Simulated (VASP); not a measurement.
# LiNbO3 (P-1) in VASP: single point with LDA

Aim: the single point of LiNbO3 with LDA.

All numbers are computed with VASP 6.6.1; they aren't measurements. Logs are shortened: lines on timing, memory, paths and dates and some standing lists are left out, and cuts for length are marked.

## (1) The cell of the first run

The typed cell holds 10 atoms: a = 5.417 Å, b = 5.385 Å, c = 5.401 Å, α = 56.13°, β = 57.15°, γ = 56.64°.

## (2) Single point, LDA (strain +0.0225 x Voigt [0, 0, 0, 0, 0, 1])

Input file INCAR:

```
SYSTEM = LiNbO3
ALGO = Normal
EDIFF = 1E-6
ENCUT = 520
GGA = CA
ISIF = 2
ISMEAR = 0
LASPH = .TRUE.
LCHARG = .FALSE.
LREAL = .FALSE.
LWAVE = .FALSE.
NBANDS = 45
NELM = 80
PREC = Accurate
SIGMA = 0.05
```

Input file KPOINTS:

```
k-points
0
G
  6 6 6
  0 0 0
```

Input file POSCAR:

```
LiNbO3
1.0
    2.5786746011      1.5080137280      4.5184286557
   -2.5453928070      1.4503679696      4.5184286557
   -0.0332817941     -2.9583816974      4.5184286558
Li Nb O
2 2 6
Direct
    0.2500000000      0.2500000000      0.2500000000
    0.7500000000      0.7500000000      0.7500000000
    0.0000000000      0.0000000000      0.0000000000
    0.5000000000      0.5000000000      0.5000000000
    0.1254341576      0.3745658424      0.7500000000
    0.7500000000      0.1254341576      0.3745658424
    0.3745658424      0.7500000000      0.1254341576
    0.8745658424      0.6254341576      0.2500000000
    0.2500000000      0.8745658424      0.6254341576
    0.6254341576      0.2500000000      0.8745658424
```

Potentials or basis: VASP PAW LDA potentials, release 64 (Li_sv, Nb_sv, O).

Launch:

```console
> cat potpaw_LDA.64/Li_sv/POTCAR potpaw_LDA.64/Nb_sv/POTCAR potpaw_LDA.64/O/POTCAR > POTCAR
> mpirun -np 1 vasp_std > vasp.out
```

OUTCAR:

```text
SYSTEM = LiNbO3
   EDIFF = 1E-6
   ENCUT = 520
   GGA = CA
   ISIF = 2
   ISMEAR = 0
   LASPH = .TRUE.
   LREAL = .FALSE.
   NELM = 80
   PREC = Accurate

 ion  position               nearest neighbor table
   1  0.250  0.250  0.250-   9 1.91   8 1.92  10 1.94
   2  0.750  0.750  0.750-   6 1.91   5 1.92   7 1.94
   3  0.000  0.000  0.000-   5 1.96   8 1.96   7 1.96  10 1.96   9 1.98   6 1.98
   4  0.500  0.500  0.500-   7 1.95  10 1.95   9 1.97   6 1.97   5 1.98   8 1.98
   5  0.125  0.375  0.750-   2 1.92   3 1.96   4 1.98
   6  0.750  0.125  0.375-   2 1.91   4 1.97   3 1.98
   7  0.375  0.750  0.125-   2 1.94   4 1.95   3 1.96
   8  0.875  0.625  0.250-   1 1.92   3 1.96   4 1.98
   9  0.250  0.875  0.625-   1 1.91   4 1.97   3 1.98
  10  0.625  0.250  0.875-   1 1.94   4 1.95   3 1.96

  LATTYP: Found a triclinic cell.
 ALAT       =     8.9623547064
 B/A-ratio  =     0.5661711397
 C/A-ratio  =     0.6043756132
 COS(alpha) =     0.0062047266
 COS(beta)  =     0.3339153623
 COS(gamma) =     0.8473817168

  Lattice vectors:

 A1 = (   5.0575038199,  -5.8591176366,  -4.5184286556)
 A2 = (   2.5121110129,  -4.4087496670,   0.0000000001)
 A3 = (  -2.5786746011,  -1.5080137280,  -4.5184286557)

Analysis of symmetry for initial positions (statically):
=====================================================================
 Subroutine PRICEL returns:
 Original cell was already a primitive cell.

 Routine SETGRP: Setting up the symmetry group for a
 triclinic supercell.

 Subroutine GETGRP returns: Found  2 space group operations
 (whereof  2 operations were pure point group operations)
 out of a pool of  2 trial point group operations.

The static configuration has the point symmetry S_2 .

Analysis of symmetry for dynamics (positions and initial velocities):
=====================================================================
 Subroutine PRICEL returns:
 Original cell was already a primitive cell.

 Routine SETGRP: Setting up the symmetry group for a
 triclinic supercell.

 Subroutine GETGRP returns: Found  2 space group operations
 (whereof  2 operations were pure point group operations)
 out of a pool of  2 trial point group operations.

The dynamic configuration has the point symmetry S_2 .

 Subroutine INISYM returns: Found  2 space group operations
 (whereof  2 operations are pure point group operations),
 and found     1 'primitive' translations

----------------------------------------------------------------------------------------

                                     Primitive cell

  volume of cell :     102.7289

  direct lattice vectors                    reciprocal lattice vectors
     2.578674601  1.508013728  4.518428656     0.193914421  0.110492677  0.073771959
    -2.545392807  1.450367970  4.518428656    -0.196449912  0.114884276  0.073771959
    -0.033281794 -2.958381697  4.518428656     0.002535491 -0.225376953  0.073771959

  length of vectors
     5.416628621  5.385052396  5.400863585     0.235061133  0.239234752  0.237157124

  position of ions in fractional coordinates (direct lattice)
     0.250000000  0.250000000  0.250000000
     0.750000000  0.750000000  0.750000000
     0.000000000  0.000000000  0.000000000
     0.500000000  0.500000000  0.500000000
     0.125434158  0.374565842  0.750000000
     0.750000000  0.125434158  0.374565842
     0.374565842  0.750000000  0.125434158
     0.874565842  0.625434158  0.250000000
     0.250000000  0.874565842  0.625434158
     0.625434158  0.250000000  0.874565842

  ion indices of the primitive-cell ions
   primitive index   ion index
                 1           1
                 2           2
                 3           3
                 4           4
                 5           5
                 6           6
                 7           7
                 8           8
                 9           9
                10          10

----------------------------------------------------------------------------------------

 KPOINTS: k-points

Automatic generation of k-mesh.
 Grid dimensions read from file:
 generate k-points for:    6    6    6

 Generating k-lattice:

  Cartesian coordinates                     Fractional coordinates (reciprocal lattice)
     0.032319070  0.018415446  0.012295326     0.166666667  0.000000000  0.000000000
    -0.032741652  0.019147379  0.012295326     0.000000000  0.166666667  0.000000000
     0.000422582 -0.037562825  0.012295326     0.000000000  0.000000000  0.166666667

  Length of vectors
     0.039176856  0.039872459  0.039526187

  Shift w.r.t. Gamma in fractional coordinates (k-lattice)
     0.000000000  0.000000000  0.000000000

 Subroutine IBZKPT returns following result:
 ===========================================

 Found    112 irreducible k-points:

 Following reciprocal coordinates:
            Coordinates               Weight
  0.000000  0.000000  0.000000      1.000000
  0.166667  0.000000  0.000000      2.000000
  0.333333  0.000000 -0.000000      2.000000
  0.500000  0.000000  0.000000      1.000000
 -0.000000  0.166667  0.000000      2.000000
  0.166667  0.166667 -0.000000      2.000000
[... 16 lines left out ...]
  0.333333  0.000000  0.166667      2.000000
  0.500000  0.000000  0.166667      2.000000
 [... further k-points ...]
   k-points           NKPTS =    112   k-points in BZ     NKDIM =    112   number of bands    NBANDS=     45
   number of dos      NEDOS =    301   number of ions     NIONS =     10
   total plane-waves  NPLWV =  64000
   dimension x,y,z NGX =    40 NGY =   40 NGZ =   40
   dimension x,y,z NGXF=    80 NGYF=   80 NGZF=   80
   ions per type =               2   2   6
   NGX,Y,Z   is equivalent  to a cutoff of  12.28, 12.35, 12.31 a.u.
   NGXF,Y,Z  is equivalent  to a cutoff of  24.55, 24.70, 24.63 a.u.
 SYSTEM =  LiNbO3
   PREC   = accura    normal or accurate (medium, high low for compatibility)
   ISTART =      0    job   : 0-new  1-cont  2-samecut
   ICHARG =      2    charge: 1-file 2-atom 10-const
   ISPIN  =      1    spin polarized calculation?
   LNONCOLLINEAR =      F non collinear calculations
   LSORBIT =      F    spin-orbit coupling
   LASPH  =      T    aspherical Exc in radial PAW
   ENCUT  =  520.0 eV  38.22 Ry    6.18 a.u.  10.07 10.01 10.04*2*pi/ulx,y,z
   NELM   =     80;   NELMIN=  2; NELMDL= -5     # of ELM steps
   EDIFF  = 0.1E-05   stopping-criterion for ELM
   LREAL  =      F    real-space projection
   EDIFFG = 0.1E-04   stopping-criterion for IOM
   NSW    =      0    number of steps for IOM
   IBRION =     -1    ionic relax: 0-MD 1-quasi-New 2-CG
   NFREE  =      0    steps in history (QN), initial steepest desc. (CG)
   ISIF   =      2    stress and relaxation
   ISYM   =      2    0-nonsym 1-usesym 2-fastsym
   POTIM  = 0.5000    time-step for ionic-motion
   TEBEG  =    0.0;   TEEND  =   0.0 temperature during run
   PSTRESS=    0.0 pullay stress
   NELECT =      68.0000    total number of electrons
   NUPDOWN=      -1.0000    fix difference up-down
   EMIN   =  10.00;   EMAX   =-10.00  energy-range for DOS
   EFERMI =   0.00;   METHOD = LEGACY
   ISMEAR =     0;   SIGMA  =   0.05  broadening in eV -4-tet -1-fermi 0-gaus
   EFERMI_NEDOS =   21; number of points for ismear=-14 and -15
   IALGO  =     38    algorithm
   IMIX   =      4    mixing-type and parameters
     AMIX     =   0.40;   BMIX     =  1.00
     AMIX_MAG =   1.60;   BMIX_MAG =  1.00
  volume/ion in A,a.u.               =      10.27        69.32
  Fermi-wavevector in a.u.,A,eV,Ry     =   1.426747  2.696160 27.696104  2.035606
  Thomas-Fermi vector in A             =   2.546991
   LORBIT       =      0    0 simple, 1 ext, 2 COOP (PROOUT), +10 PAW based schemes
   GGA     = CA    functional components
   LHFCALC =     F    Hartree Fock is set to
   AEXX    =    0.0000 exact exchange contribution
   IVDW    =     0    specifies the selected vdW correction
   LEPSILON=     F    determine dielectric tensor
   LRPA    =     F    only Hartree local field effects (RPA)
 non-spin polarized calculation
 Gauss-broadening in eV      SIGMA  =   0.05
  energy-cutoff  :      520.00
  volume of cell :      102.73
 maximum number of plane-waves:      2798
   NGX = 21   NGY = 19   NGZ = 21

 number of electron      67.9999983 magnetization

 Free energy of the ion-electron system (eV)
  ---------------------------------------------------
  ext. energy  EPLUGINS =         0.00000000
  ---------------------------------------------------
  free energy    TOTEN  =       -87.33326239 eV

  energy without entropy =      -87.33326239  energy(sigma->0) =      -87.33326239

 E-fermi :   4.0555     XC(G=0): -11.5072

 val. band max:        3.7815286527   @ k =  -0.0000  -0.1667   0.1667
 cond. band min:       6.3676946208   @ k =   0.5000   0.0000   0.5000
 fundamental gap:      2.5861659681
 Fermi energy:         4.0554666361

 k-point     1 :       0.0000    0.0000    0.0000
  band No.  band energies     occupation
      1     -50.1712      2.00000
      2     -50.1518      2.00000
      3     -37.7688      2.00000
      4     -37.7658      2.00000
      5     -26.6804      2.00000
      6     -26.6496      2.00000
[... 37 lines left out ...]
     44      14.6980      0.00000
     45      15.0201      0.00000

 k-point     2 :       0.1667    0.0000    0.0000
  band No.  band energies     occupation
      1     -50.1699      2.00000
      2     -50.1531      2.00000
      3     -37.7686      2.00000
      4     -37.7660      2.00000
      5     -26.6671      2.00000
      6     -26.6369      2.00000
[... 37 lines left out ...]
     44      14.5388      0.00000
     45      14.6192      0.00000

 k-point     3 :       0.3333    0.0000   -0.0000
  band No.  band energies     occupation
      1     -50.1663      2.00000
      2     -50.1566      2.00000
      3     -37.7681      2.00000
      4     -37.7666      2.00000
      5     -26.6303      2.00000
      6     -26.6020      2.00000
[... 997 lines left out ...]
     44      13.6285      0.00000
     45      14.3792      0.00000

 k-point    24 :       0.5000    0.0000    0.1667
  band No.  band energies     occupation
      1     -50.1627      2.00000
      2     -50.1601      2.00000
      3     -37.7676      2.00000
      4     -37.7671      2.00000
      5     -26.6392      2.00000
      6     -26.6109      2.00000
[... 37 lines left out ...]
     44      13.5036      0.00000
     45      14.0137      0.00000

 [... further k-points ...]

------------------------ aborting loop because EDIFF is reached ----------------------------------------

  FORCE on cell =-STRESS in cart. coord.  units (eV):
  Direction    XX          YY          ZZ          XY          YZ          ZX
  --------------------------------------------------------------------------------------
  -------------------------------------------------------------------------------------
  Total        0.1534559      0.1429003      0.1004116     -1.8197298     -0.0051735      0.5543070
  in kB        2.3933233      2.2286973      1.5660355    -28.3808061     -0.0806871      8.6450634
  external PRESSURE =       2.0626854 kB  Pullay stress =       0.0000000 kB

 VOLUME and BASIS-vectors are now :
 -----------------------------------------------------------------------------
  energy-cutoff  :      520.00
  volume of cell :      102.73
      direct lattice vectors                 reciprocal lattice vectors
     2.578674601  1.508013728  4.518428656     0.193914421  0.110492677  0.073771959
    -2.545392807  1.450367970  4.518428656    -0.196449912  0.114884276  0.073771959
    -0.033281794 -2.958381697  4.518428656     0.002535491 -0.225376953  0.073771959

 POSITION                                       TOTAL-FORCE (eV/Angst)
 -----------------------------------------------------------------------------------
      0.00000      0.00000      3.38882        -0.003565      0.055308      0.000000
      0.00000      0.00000     10.16646         0.003565     -0.055308     -0.000000
      0.00000      0.00000      0.00000        -0.000000      0.000000      0.000000
      0.00000      0.00000      6.77764        -0.000000      0.000000      0.000000
     -0.65492     -1.48637      5.64804        -0.008785      0.122957      0.084543
      1.60226      0.20483      5.64804         0.018213      0.080925     -0.036697
     -0.94734      1.28154      5.64804        -0.022400      0.094768     -0.048046
      0.65492      1.48637      7.90725         0.008785     -0.122957     -0.084543
     -1.60226     -0.20483      7.90725        -0.018213     -0.080925      0.036697
      0.94734     -1.28154      7.90725         0.022400     -0.094768      0.048046
 -----------------------------------------------------------------------------------
    total drift:                                0.000000      0.000000      0.000000

  FREE ENERGIE OF THE ION-ELECTRON SYSTEM (eV)
  ---------------------------------------------------
  free  energy   TOTEN  =       -87.3332623872 eV

  energy  without entropy=      -87.3332623872  energy(sigma->0) =      -87.33326239
```

It took 18 min on 1 thread of Intel Xeon 8259CL, shared host; peak memory 0.48 GiB.

What came out:

```
Free energy            : -87.3333 eV
Largest force          : 0.149 eV/Å
Band gap on the k mesh : 2.59 eV (least direct gap 2.65 eV)
```

Forces on the atoms (eV/Å):
```
Li  -0.004  0.055  0.000
Li   0.004 -0.055  0.000
Nb   0.000  0.000  0.000
Nb   0.000  0.000  0.000
O   -0.009  0.123  0.085
O    0.018  0.081 -0.037
O   -0.022  0.095 -0.048
O    0.009 -0.123 -0.085
O   -0.018 -0.081  0.037
O    0.022 -0.095  0.048
```

Caveat: the cell differs from its parent crystal (strain +0.0225 x Voigt [0, 0, 0, 0, 0, 1]); the cutoff is under 1.25 times the usual one of these potentials, so pressure, stress and relaxed cells hold a basis-set (Pulay) error.
